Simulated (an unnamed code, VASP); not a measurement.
# Be31C16 (V_Be hop (2.2 A)) in two plane-wave programs, part 2 of 2

Wanted: the spread between two codes on one cell, functional and k mesh. The cell is taken from a series of runs on this material, whose earlier steps may have relaxed, scaled, displaced or heated it; both programs get it as it stands.

VASP 6.6.1 and the unnamed code.

So far: Starting point; the unnamed code: single point, HSE06.

In doubt: the hybrid run may have settled on a false gap or state (step 2), so the values of those runs are not to be relied on; a hybrid run on one k-point (step 2), which bears on gaps, levels and energies.

## 3. VASP: single point, HSE06

Level of this step: HSE06; plane waves and PAW (Be, C) (VASP).

The same cell, functional, mesh and smearing now go to VASP, with its own data sets.

Lines of VASP's logs that name or quote its potential files are left out.

The run reads the wave functions of an earlier VASP run, which isn't shown here.

Contents of INCAR:

```
SYSTEM = Be31C16
PREC = Accurate
ENCUT = 520
EDIFF = 1E-06
NELM = 100
ISMEAR = -1
SIGMA = 0.01
LREAL = Auto
ALGO = Normal
LHFCALC = .TRUE.
AEXX = 0.25
GGA = PE
HFSCREEN = 0.208
LASPH = .TRUE.
NBANDS = 95
PRECFOCK = Fast
LORBIT = 11
LWAVE = .FALSE.
LCHARG = .FALSE.
ISIF = 2
```

Contents of POSCAR:

```
Be31C16
1.0
   -4.3283941192      4.3283941192      4.3283941192
    4.3283941192     -4.3283941192      4.3283941192
    4.3283941192      4.3283941192     -4.3283941192
Be C
31 16
Direct
    0.0092226580      0.0024398432      0.2551847047
    0.0092293772      0.2551336195      0.0027366781
    0.0019210898      0.5004711478      0.7458139627
    0.0017412707      0.7455656087      0.5005263123
    0.2539121630      0.0002562413      0.0004100091
    0.2545347650      0.2478955833      0.7459249965
    0.2545536427      0.7457122787      0.2480606459
    0.5071908375      0.9983488659      0.7531420994
    0.4990220739      0.2477625745      0.5005397082
    0.4990165546      0.5004484724      0.2480014979
    0.5070464482      0.7529679796      0.9984415857
    0.7541902425      0.0007348430      0.5006024036
    0.7565937485      0.2553335865      0.2554014142
    0.7544409830      0.5004442558      0.0010089193
    0.7516359553      0.7530769549      0.7531672631
    0.9979492369      0.0003547251      0.7510918878
    0.0123552562      0.2649284670      0.5005540672
    0.0127910548      0.5005694267      0.2653646956
    0.9980409883      0.7508815089      0.0005765284
    0.2475203876      0.9963233822      0.5006477876
    0.2474289882      0.2718902705      0.2720248883
    0.2475880150      0.5004769592      0.9966330400
    0.2480119612      0.7361388288      0.7361035197
    0.4980431022      0.0005088337      0.2511860932
    0.4980078457      0.2509616264      0.0006861511
    0.4764146486      0.5004551412      0.7294080084
    0.4759633378      0.7289012852      0.5005987321
    0.7516789792      0.0046481802      0.0048364179
    0.7475361253      0.2499568219      0.7501206017
    0.7423878143      0.5004877722      0.5006944684
    0.7474374171      0.7499293869      0.2501593485
    0.0016871548      0.0031360932      0.0032799115
    0.0019300853      0.2506840949      0.7481405930
    0.9871771158      0.5004321835      0.5006284800
    0.0019768017      0.7478096832      0.2508348811
    0.2516202849      0.9975698041      0.7504366781
    0.2511782264      0.2367778531      0.5006171773
    0.2511037394      0.5004070089      0.2369381940
    0.2516530398      0.7501976727      0.9979492267
    0.4990140310      0.9977031304      0.5005878287
    0.4998027646      0.2512818752      0.2514237025
    0.4990048995      0.5004480767      0.9980119091
    0.5149087345      0.7641597415      0.7643629269
    0.7543813598      0.0031999520      0.2531866827
    0.7544332066      0.2529194628      0.0033284156
    0.7489747483      0.5004176741      0.7498667722
    0.7488632855      0.7495864903      0.5005518404
```

Contents of KPOINTS:

```
Automatic mesh
0
Gamma
1 1 1
0 0 0
```

The projector-augmented-wave data sets are Be and C (PBE family, release 64).

Run with:

```
export OMP_NUM_THREADS=3
mpirun -np 1 vasp_gam
```

Numbers of over 12 decimals in the logs are rounded to 6 here.

Output:

```text
[banner, memory and clock lines left out]
running    1 mpi-ranks, on    1 nodes
[...]
Offloading initialized ...    1 GPUs detected
[...]
LDA part: xc-table for (Slater+PW92), standard interpolation
 found WAVECAR, reading the header
 POSCAR, INCAR and KPOINTS ok, starting setup
[...]
reading WAVECAR
 the WAVECAR file was read successfully
 initial charge from wavefunction
 entering main loop
       N       E                     dE             d eps       ncg     rms          rms(c)
DAV:   1    -0.297354762972E+03   -0.29735E+03   -0.32421E+00   204   0.758E+00    0.177E+00
DAV:   2    -0.297373384057E+03   -0.18621E-01   -0.69649E-02   236   0.891E-01    0.128E+00
DAV:   3    -0.297368782213E+03    0.46018E-02   -0.35266E-03   236   0.194E-01    0.718E-01
DAV:   4    -0.297366975044E+03    0.18072E-02   -0.56436E-04   228   0.856E-02    0.404E-01
[...]
DAV:   8    -0.297366071253E+03    0.19252E-04   -0.69757E-06   236   0.993E-03    0.409E-02
DAV:   9    -0.297366066000E+03    0.52533E-05   -0.21368E-06   156   0.594E-03    0.233E-02
DAV:  10    -0.297366065002E+03    0.99809E-06   -0.11967E-06   140   0.429E-03
   1 F= -.29736607E+03 E0= -.29736607E+03  d E =-.502213E-13
```

From OUTCAR (step 3):

```text
  Total       -8.2732583     -8.3570117     -8.3118328      2.1804237     -2.2794423      2.1626897
  in kB      -40.8645554    -41.2782434    -41.0550889     10.7698858    -11.2589735     10.6822910
  external PRESSURE =     -41.0659626 kB  Pullay stress =       0.0000000 kB

 POSITION                                       TOTAL-FORCE (eV/Angst)
 -----------------------------------------------------------------------------------
      1.07518      1.13390     -1.05406        -0.002600      0.017315      0.007079
      1.07622     -1.05253      1.13242        -0.014832      0.004043      0.012904
      5.38610      1.07026     -1.05363        -0.014921     -0.001813      0.015886
      5.38604     -1.05309      1.06816        -0.015878      0.020794     -0.004103
     -1.09615      1.09970      1.09837        -0.012720      0.019508      0.010992
      3.19992      3.25739     -1.05394        -0.012550      0.012325      0.006770
      3.19963     -1.05222      3.25584        -0.011928      0.004878      0.019734
      5.38582      1.13397      3.25667        -0.004331      0.017992      0.009567
      1.07898      3.25408      1.06585        -0.010545      0.015464      0.011056
      1.07965      1.06725      3.25263        -0.016863      0.014321      0.014995
      5.38609      3.25720      1.13219        -0.005107      0.013659      0.013763
     -1.09445      5.42806      1.10081        -0.012868      0.017866      0.005759
     -1.06417      3.27513      3.27454         0.000103      0.022343      0.019085
     -1.09503      1.10376      5.42727        -0.008059      0.000752      0.005260
[...]
-----------------------------------------------------------------------------------
    total drift:                               -0.042846      0.007594      0.021955

  FREE ENERGIE OF THE ION-ELECTRON SYSTEM (eV)
  ---------------------------------------------------
  free  energy   TOTEN  =      -297.3660650018 eV

  energy  without entropy=     -297.3660650018  energy(sigma->0) =     -297.36606500

[... 3 further parts left out ...]
[key lines of the parts left out:]
E-fermi :   7.1792
```

The run ends at a pressure of -4.11 GPa, with forces up to 0.040 eV/Å.

## 4. Comparison

Known differences besides the potentials themselves: exact exchange at q = 0 is treated differently, which shows on coarse meshes; VASP keeps PBE cores, the unnamed code makes them for the functional; the cutoff is 420 eV in the unnamed code and 520 eV in VASP (PREC = Accurate, projectors in real space); VASP takes a coarser grid for exact exchange (PRECFOCK = Fast). Total energies have different zeros and are not compared.

The two programs side by side:

| quantity | unnamed code | VASP | difference |
| --- | --- | --- | --- |
| gap on the k mesh (eV) | 0.782 | 0.914 | -0.132 |

The largest component of a force difference here is 13 meV/Å. A gap on the mesh is an upper bound, since the band edges may lie between its points.

## 5. Summary of results

```
difference in gap on the k mesh (single point, HSE06) : -0.13 eV
```

What this shows: The difference in gap on the k mesh is -0.13 eV (single point, HSE06), beyond the 0.08 eV picked in this series as the mark of a large difference. What causes the difference of the single point, HSE06 pair stays open here. Such differences can come from data sets, numerical settings and the points named under the comparisons, not from the functional's error against experiment.

[Lines on the potential files, build, host, timing and source positions are cut from VASP's logs without a mark.]

[Logs are printed without paths, hosts, clocks, repeated set-up lines and the standing remarks that a program may print on its own settings, such as how far it seeks lower states.]

[Hosts, paths, dates, database ids (printed as entryN), source tags and the programs' standing remarks are cut or masked in the printed files.]

[VASP runs that did not converge can be left out without a line of their own.]
